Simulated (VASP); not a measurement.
# Al2Os (I4/mmm) in VASP: single point with r2SCAN+D3(BJ)

Aim: the single point of Al2Os with r2SCAN+D3(BJ).

Program: VASP 6.6.1. These are calculated values, not measurements. Logs are shortened: lines on timing, memory, paths and dates and some standing lists are left out, and cuts for length are marked.

### 1 The structure

The structure is tetragonal, space group I4/mmm (No. 139). The conventional cell has a = 3.155 Å, b = 3.155 Å, c = 8.303 Å, α = 90.00°, β = 90.00°, γ = 90.00°. Around Al (site symmetry 4mm) lie 5 Os at 2.60 to 2.81 Å and 5 Al at 2.67 to 2.68 Å. Os (site symmetry 4/mmm) is surrounded by 10 Al at 2.60 to 2.81 Å.

The cell comes from a database or a generator and needn't be the stable form of this composition.

### 2 Single point, r2SCAN+D3(BJ)

The input, POSCAR:

```
Al2Os
1.0
   -1.5776600000      1.5776600000      4.1512700000
    1.5776600000     -1.5776600000      4.1512700000
    1.5776600000      1.5776600000     -4.1512700000
Al Os
2 1
Direct
    0.3386700000      0.3386700000      0.0000000000
    0.6613300000      0.6613300000      0.0000000000
    0.0000000000      0.0000000000      0.0000000000
```

The input, INCAR.step1:

```
PREC = Accurate ; ENCUT = 520
ISMEAR = 1 ; SIGMA = 0.0763
LREAL = False ; LASPH = True
NELM = 100 ; NBANDS = 14
GGA = PE ; ALGO = Normal
EDIFF = 1E-4 ; LWAVE = True
LCHARG = False
```

The input, INCAR.step2:

```
PREC = Accurate ; ENCUT = 520
EDIFF = 1E-6 ; ISMEAR = 1
SIGMA = 0.0763 ; LREAL = False
LASPH = True ; NELM = 100
ALGO = Normal ; ISIF = 2
LWAVE = False ; LCHARG = False
METAGGA = R2SCAN ; LMIXTAU = True
IVDW = 12 ; VDW_S6 = 1.0
VDW_S8 = 0.78981345 ; VDW_A1 = 0.49484001
VDW_A2 = 5.73083694 ; NBANDS = 14
ISTART = 1
```

The input, KPOINTS:

```
Automatic mesh
0
Gamma
  10 10 10
```

Potentials or basis: VASP PAW PBE potentials, release 64 (Al, Os).

Launch:

```sh
> cat potpaw_PBE.64/Al/POTCAR potpaw_PBE.64/Os/POTCAR > POTCAR
> cp INCAR.step1 INCAR
> mpirun -np 1 vasp_std > vasp.out
> cp INCAR.step2 INCAR
> mpirun -np 1 vasp_std > vasp.out
```

OUTCAR:

```text
PREC = Accurate
   ENCUT = 520
   EDIFF = 1E-6
   ISMEAR = 1
   LREAL = False
   LASPH = True
   NELM = 100
   ISIF = 2
   METAGGA = R2SCAN
   IVDW = 12
   ISTART = 1
 IVDW          = 12

 ion  position               nearest neighbor table
   1  0.339  0.339  0.000-   3 2.60   3 2.60   3 2.60   3 2.60   2 2.67   2 2.67   2 2.67   2 2.67
                             2 2.68   3 2.81
   2  0.661  0.661  0.000-   3 2.60   3 2.60   3 2.60   3 2.60   1 2.67   1 2.67   1 2.67   1 2.67
                             1 2.68   3 2.81
   3  0.000  0.000  0.000-   2 2.60   2 2.60   2 2.60   1 2.60   2 2.60   1 2.60   1 2.60   1 2.60
                             1 2.81   2 2.81

  LATTYP: Found a body centered tetragonal cell.
 ALAT       =     3.1553200000
 C/A-ratio  =     2.6312830394

  Lattice vectors:

 A1 = (  -1.5776600000,   1.5776600000,   4.1512700000)
 A2 = (   1.5776600000,  -1.5776600000,   4.1512700000)
 A3 = (   1.5776600000,   1.5776600000,  -4.1512700000)

Analysis of symmetry for initial positions (statically):
=====================================================================
 Subroutine PRICEL returns:
 Original cell was already a primitive cell.

 Routine SETGRP: Setting up the symmetry group for a
 body centered tetragonal supercell.

 Subroutine GETGRP returns: Found 16 space group operations
 (whereof 16 operations were pure point group operations)
 out of a pool of 16 trial point group operations.

The static configuration has the point symmetry D_4h.

Analysis of symmetry for dynamics (positions and initial velocities):
=====================================================================
 Subroutine PRICEL returns:
 Original cell was already a primitive cell.

 Routine SETGRP: Setting up the symmetry group for a
 body centered tetragonal supercell.

 Subroutine GETGRP returns: Found 16 space group operations
 (whereof 16 operations were pure point group operations)
 out of a pool of 16 trial point group operations.

The dynamic configuration has the point symmetry D_4h.

 Subroutine INISYM returns: Found 16 space group operations
 (whereof 16 operations are pure point group operations),
 and found     1 'primitive' translations

----------------------------------------------------------------------------------------

                                     Primitive cell

  volume of cell :      41.3302

  direct lattice vectors                    reciprocal lattice vectors
    -1.577660000  1.577660000  4.151270000     0.000000000  0.316925066  0.120445069
     1.577660000 -1.577660000  4.151270000     0.316925066  0.000000000  0.120445069
     1.577660000  1.577660000 -4.151270000     0.316925066  0.316925066  0.000000000

  length of vectors
     4.712861632  4.712861632  4.712861632     0.339040576  0.339040576  0.448199727

  position of ions in fractional coordinates (direct lattice)
     0.338670000  0.338670000  0.000000000
     0.661330000  0.661330000  0.000000000
     0.000000000  0.000000000  0.000000000

  ion indices of the primitive-cell ions
   primitive index   ion index
                 1           1
                 2           2
                 3           3

----------------------------------------------------------------------------------------

 KPOINTS: Automatic mesh

Automatic generation of k-mesh.
 Grid dimensions read from file:
 generate k-points for:   10   10   10

 Generating k-lattice:

  Cartesian coordinates                     Fractional coordinates (reciprocal lattice)
     0.000000000  0.031692507  0.012044507     0.100000000  0.000000000  0.000000000
     0.031692507  0.000000000  0.012044507     0.000000000  0.100000000  0.000000000
     0.031692507  0.031692507  0.000000000     0.000000000  0.000000000  0.100000000

  Length of vectors
     0.033904058  0.033904058  0.044819973

  Shift w.r.t. Gamma in fractional coordinates (k-lattice)
     0.000000000  0.000000000  0.000000000

 Subroutine IBZKPT returns following result:
 ===========================================

 Found    102 irreducible k-points:

 Following reciprocal coordinates:
            Coordinates               Weight
  0.000000  0.000000  0.000000      1.000000
  0.100000 -0.000000  0.000000      8.000000
  0.200000 -0.000000  0.000000      8.000000
  0.300000  0.000000  0.000000      8.000000
  0.400000  0.000000  0.000000      8.000000
  0.500000  0.000000  0.000000      4.000000
[... 16 lines left out ...]
  0.300000  0.300000  0.000000      8.000000
  0.400000  0.300000  0.000000     16.000000
 [... further k-points ...]
   k-points           NKPTS =    102   k-points in BZ     NKDIM =    102   number of bands    NBANDS=     14
   number of dos      NEDOS =    301   number of ions     NIONS =      3
   total plane-waves  NPLWV =  46656
   dimension x,y,z NGX =    36 NGY =   36 NGZ =   36
   dimension x,y,z NGXF=    72 NGYF=   72 NGZF=   72
   ions per type =               2   1
   NGX,Y,Z   is equivalent  to a cutoff of  12.70, 12.70, 12.70 a.u.
   NGXF,Y,Z  is equivalent  to a cutoff of  25.40, 25.40, 25.40 a.u.
 SYSTEM =  unknown system
   PREC   = accura    normal or accurate (medium, high low for compatibility)
   ISTART =      1    job   : 0-new  1-cont  2-samecut
   ICHARG =      0    charge: 1-file 2-atom 10-const
   ISPIN  =      1    spin polarized calculation?
   LNONCOLLINEAR =      F non collinear calculations
   LSORBIT =      F    spin-orbit coupling
   LASPH  =      T    aspherical Exc in radial PAW
   ENCUT  =  520.0 eV  38.22 Ry    6.18 a.u.   8.76  8.76  8.76*2*pi/ulx,y,z
   NELM   =    100;   NELMIN=  2; NELMDL=  0     # of ELM steps
   EDIFF  = 0.1E-05   stopping-criterion for ELM
   LREAL  =      F    real-space projection
   EDIFFG = 0.1E-04   stopping-criterion for IOM
   NSW    =      0    number of steps for IOM
   IBRION =     -1    ionic relax: 0-MD 1-quasi-New 2-CG
   NFREE  =      0    steps in history (QN), initial steepest desc. (CG)
   ISIF   =      2    stress and relaxation
   ISYM   =      2    0-nonsym 1-usesym 2-fastsym
   POTIM  = 0.5000    time-step for ionic-motion
   TEBEG  =    0.0;   TEEND  =   0.0 temperature during run
   PSTRESS=    0.0 pullay stress
   NELECT =      14.0000    total number of electrons
   NUPDOWN=      -1.0000    fix difference up-down
   EMIN   =  10.00;   EMAX   =-10.00  energy-range for DOS
   EFERMI =   0.00;   METHOD = LEGACY
   ISMEAR =     1;   SIGMA  =   0.08  broadening in eV -4-tet -1-fermi 0-gaus
   EFERMI_NEDOS =   21; number of points for ismear=-14 and -15
   IALGO  =     38    algorithm
   IMIX   =      4    mixing-type and parameters
     AMIX     =   0.40;   BMIX     =  1.00
     AMIX_MAG =   1.60;   BMIX_MAG =  1.00
  volume/ion in A,a.u.               =      13.78        92.97
  Fermi-wavevector in a.u.,A,eV,Ry     =   1.141200  2.156554 17.719361  1.302336
  Thomas-Fermi vector in A             =   2.277900
   LORBIT       =      0    0 simple, 1 ext, 2 COOP (PROOUT), +10 PAW based schemes
   METAGGA = R2SCAN    functional components
   LHFCALC =     F    Hartree Fock is set to
   AEXX    =    0.0000 exact exchange contribution
   IVDW    =    12    specifies the selected vdW correction
   LEPSILON=     F    determine dielectric tensor
   LRPA    =     F    only Hartree local field effects (RPA)
 non-spin polarized calculation
 Methfessel and Paxton  Order N= 1 SIGMA  =   0.08
  energy-cutoff  :      520.00
  volume of cell :       41.33
 maximum number of plane-waves:      1148
   NGX = 17   NGY = 17   NGZ = 17

 number of electron      14.0000000 magnetization

 Free energy of the ion-electron system (eV)
  ---------------------------------------------------
  ext. energy  EPLUGINS =         0.00000000
  ---------------------------------------------------
  free energy    TOTEN  =       -68.45529456 eV

  energy without entropy =      -68.45531225  energy(sigma->0) =      -68.45530046

 E-fermi :   9.2972     XC(G=0): -12.8974

 val. band max:        9.2329151007   @ k =  -0.2000   0.2000   0.0000
 cond. band min:       9.7349684116   @ k =   0.5000   0.5000   0.2000
 fundamental gap:      0.5020533109
 Fermi energy:         9.2971506947

 k-point     1 :       0.0000    0.0000    0.0000
  band No.  band energies     occupation
      1      -2.8918      2.00000
      2       3.1980      2.00000
      3       5.1196      2.00000
      4       7.0967      2.00000
      5       7.0967      2.00000
      6       7.3224      2.00000
      7       8.4130      2.00000
      8      12.6211      0.00000
      9      13.8904      0.00000
     10      15.2996      0.00000
     11      15.2996      0.00000
     12      16.3411      0.00000
     13      16.3411      0.00000
     14      17.4301      0.00000

 k-point     2 :       0.1000   -0.0000    0.0000
  band No.  band energies     occupation
      1      -2.6849      2.00000
      2       3.2925      2.00000
      3       5.1852      2.00000
      4       6.2918      2.00000
      5       7.1601      2.00000
      6       7.8533      2.00000
      7       8.1459      2.00000
      8      12.6695      0.00000
      9      13.5481      0.00000
     10      14.4182      0.00000
     11      15.4806      0.00000
     12      16.0049      0.00000
     13      16.7102      0.00000
     14      18.8911      0.00000

 k-point     3 :       0.2000   -0.0000    0.0000
  band No.  band energies     occupation
      1      -2.0778      2.00000
      2       3.5115      2.00000
      3       5.1866      2.00000
      4       5.5728      2.00000
      5       7.3207      2.00000
      6       7.5671      2.00000
      7       7.8072      2.00000
      8      12.1937      0.00000
      9      13.0427      0.00000
     10      13.6758      0.00000
     11      15.6970      0.00000
     12      16.3924      0.00000
     13      17.9216      0.00000
     14      20.5866      0.00000

 k-point     4 :       0.3000    0.0000    0.0000
  band No.  band energies     occupation
      1      -1.1123      2.00000
      2       3.5859      2.00000
      3       4.6310      2.00000
      4       5.5293      2.00000
      5       6.9442      2.00000
      6       7.2114      2.00000
      7       7.5793      2.00000
      8      11.1173      0.00000
      9      13.1260      0.00000
     10      13.8209      0.00000
     11      15.8960      0.00000
     12      17.1948      0.00000
     13      19.6270      0.00000
     14      20.2218      0.00000

 k-point     5 :       0.4000    0.0000    0.0000
  band No.  band energies     occupation
      1       0.1247      2.00000
      2       3.0314      2.00000
      3       4.0856      2.00000
      4       5.6980      2.00000
      5       6.5361      2.00000
      6       6.6791      2.00000
      7       7.7779      2.00000
      8      10.6160     -0.00000
      9      12.9313      0.00000
     10      14.4976      0.00000
     11      16.1470      0.00000
[... 276 lines left out ...]
 k-point    22 :      -0.2000    0.2000    0.0000
  band No.  band energies     occupation
      1      -1.4923      2.00000
      2       4.2791      2.00000
      3       5.4866      2.00000
      4       5.5358      2.00000
      5       5.7657      2.00000
      6       6.5989      2.00000
      7       9.2329      2.00000
      8      12.3424      0.00000
      9      13.0074      0.00000
     10      13.8833      0.00000
     11      14.1459      0.00000
     12      14.2731      0.00000
     13      18.9224      0.00000
     14      20.6755      0.00000

 k-point    23 :       0.3000    0.3000    0.0000
  band No.  band energies     occupation
      1       0.7986      2.00000
      2       3.1193      2.00000
      3       4.9222      2.00000
      4       5.2530      2.00000
      5       6.3944      2.00000
      6       6.7225      2.00000
      7       7.8137      2.00000
      8      10.3361     -0.00000
      9      12.1359      0.00000
     10      14.8920      0.00000
     11      15.6210      0.00000
     12      15.6403      0.00000
     13      17.8563      0.00000
     14      19.4915      0.00000

 k-point    24 :       0.4000    0.3000    0.0000
  band No.  band energies     occupation
      1       1.8051      2.00000
      2       2.8134      2.00000
      3       4.4231      2.00000
      4       5.3788      2.00000
      5       6.5252      2.00000
      6       6.7387      2.00000
      7       8.1648      2.00000
      8      10.1371     -0.00000
      9      11.9739      0.00000
     10      13.9217      0.00000
     11      14.2736      0.00000
     12      16.6865      0.00000
     13      17.7387      0.00000
     14      19.3408      0.00000

 [... further k-points ...]

------------------------ aborting loop because EDIFF is reached ----------------------------------------

 Edisp (eV)   -0.67830

 E8    (eV) :    -0.2514

  FORCE on cell =-STRESS in cart. coord.  units (eV):
  Direction    XX          YY          ZZ          XY          YZ          ZX
  --------------------------------------------------------------------------------------
  -------------------------------------------------------------------------------------
  Total      -0.66275    -0.66275    -0.64817     0.00000    -0.00000     0.00000
  in kB     -25.69151   -25.69151   -25.12639     0.00000    -0.00000     0.00000
  external pressure =      -25.50 kB  Pullay stress =        0.00 kB

 VOLUME and BASIS-vectors are now :
 -----------------------------------------------------------------------------
  energy-cutoff  :      520.00
  volume of cell :       41.33
      direct lattice vectors                 reciprocal lattice vectors
    -1.577660000  1.577660000  4.151270000     0.000000000  0.316925066  0.120445069
     1.577660000 -1.577660000  4.151270000     0.316925066  0.000000000  0.120445069
     1.577660000  1.577660000 -4.151270000     0.316925066  0.316925066  0.000000000

 POSITION                                       TOTAL-FORCE (eV/Angst)
 -----------------------------------------------------------------------------------
      0.00000      0.00000      2.81182        -0.000000     -0.000000     -0.009701
      0.00000      0.00000      5.49072        -0.000000     -0.000000      0.009701
      0.00000      0.00000      0.00000         0.000000      0.000000      0.000000
 -----------------------------------------------------------------------------------
    total drift:                                0.000000     -0.000000      0.000000

  FREE ENERGIE OF THE ION-ELECTRON SYSTEM (eV)
  ---------------------------------------------------
  free  energy   TOTEN  =       -69.1335960369 eV

  energy  without entropy=      -69.1336137322  energy(sigma->0) =      -69.13360194
```

Wall time 3.7 min (1 thread of Intel Xeon Platinum 8488C (Sapphire Rapids), shared host); peak memory 0.26 GiB.

What came out:

```
Free energy                : -69.1336 eV
Pressure                   : -2.6 GPa
Largest force              : 0.010 eV/Å
Band gap on the k mesh     : 0.50 eV, indirect (least direct gap 1.48 eV)
Dispersion energy per atom : -0.226 eV
```

Forces on the atoms (eV/Å):
```
Al   0.000  0.000 -0.010
Al   0.000  0.000  0.010
Os   0.000  0.000  0.000
```

Caveat: the PAW data sets were made with another functional, which shifts forces and pressure a little; spin-orbit coupling is left out, which moves the levels of the heavy elements. r2SCAN opens gaps a little over a GGA but as a rule still falls short of measured ones.
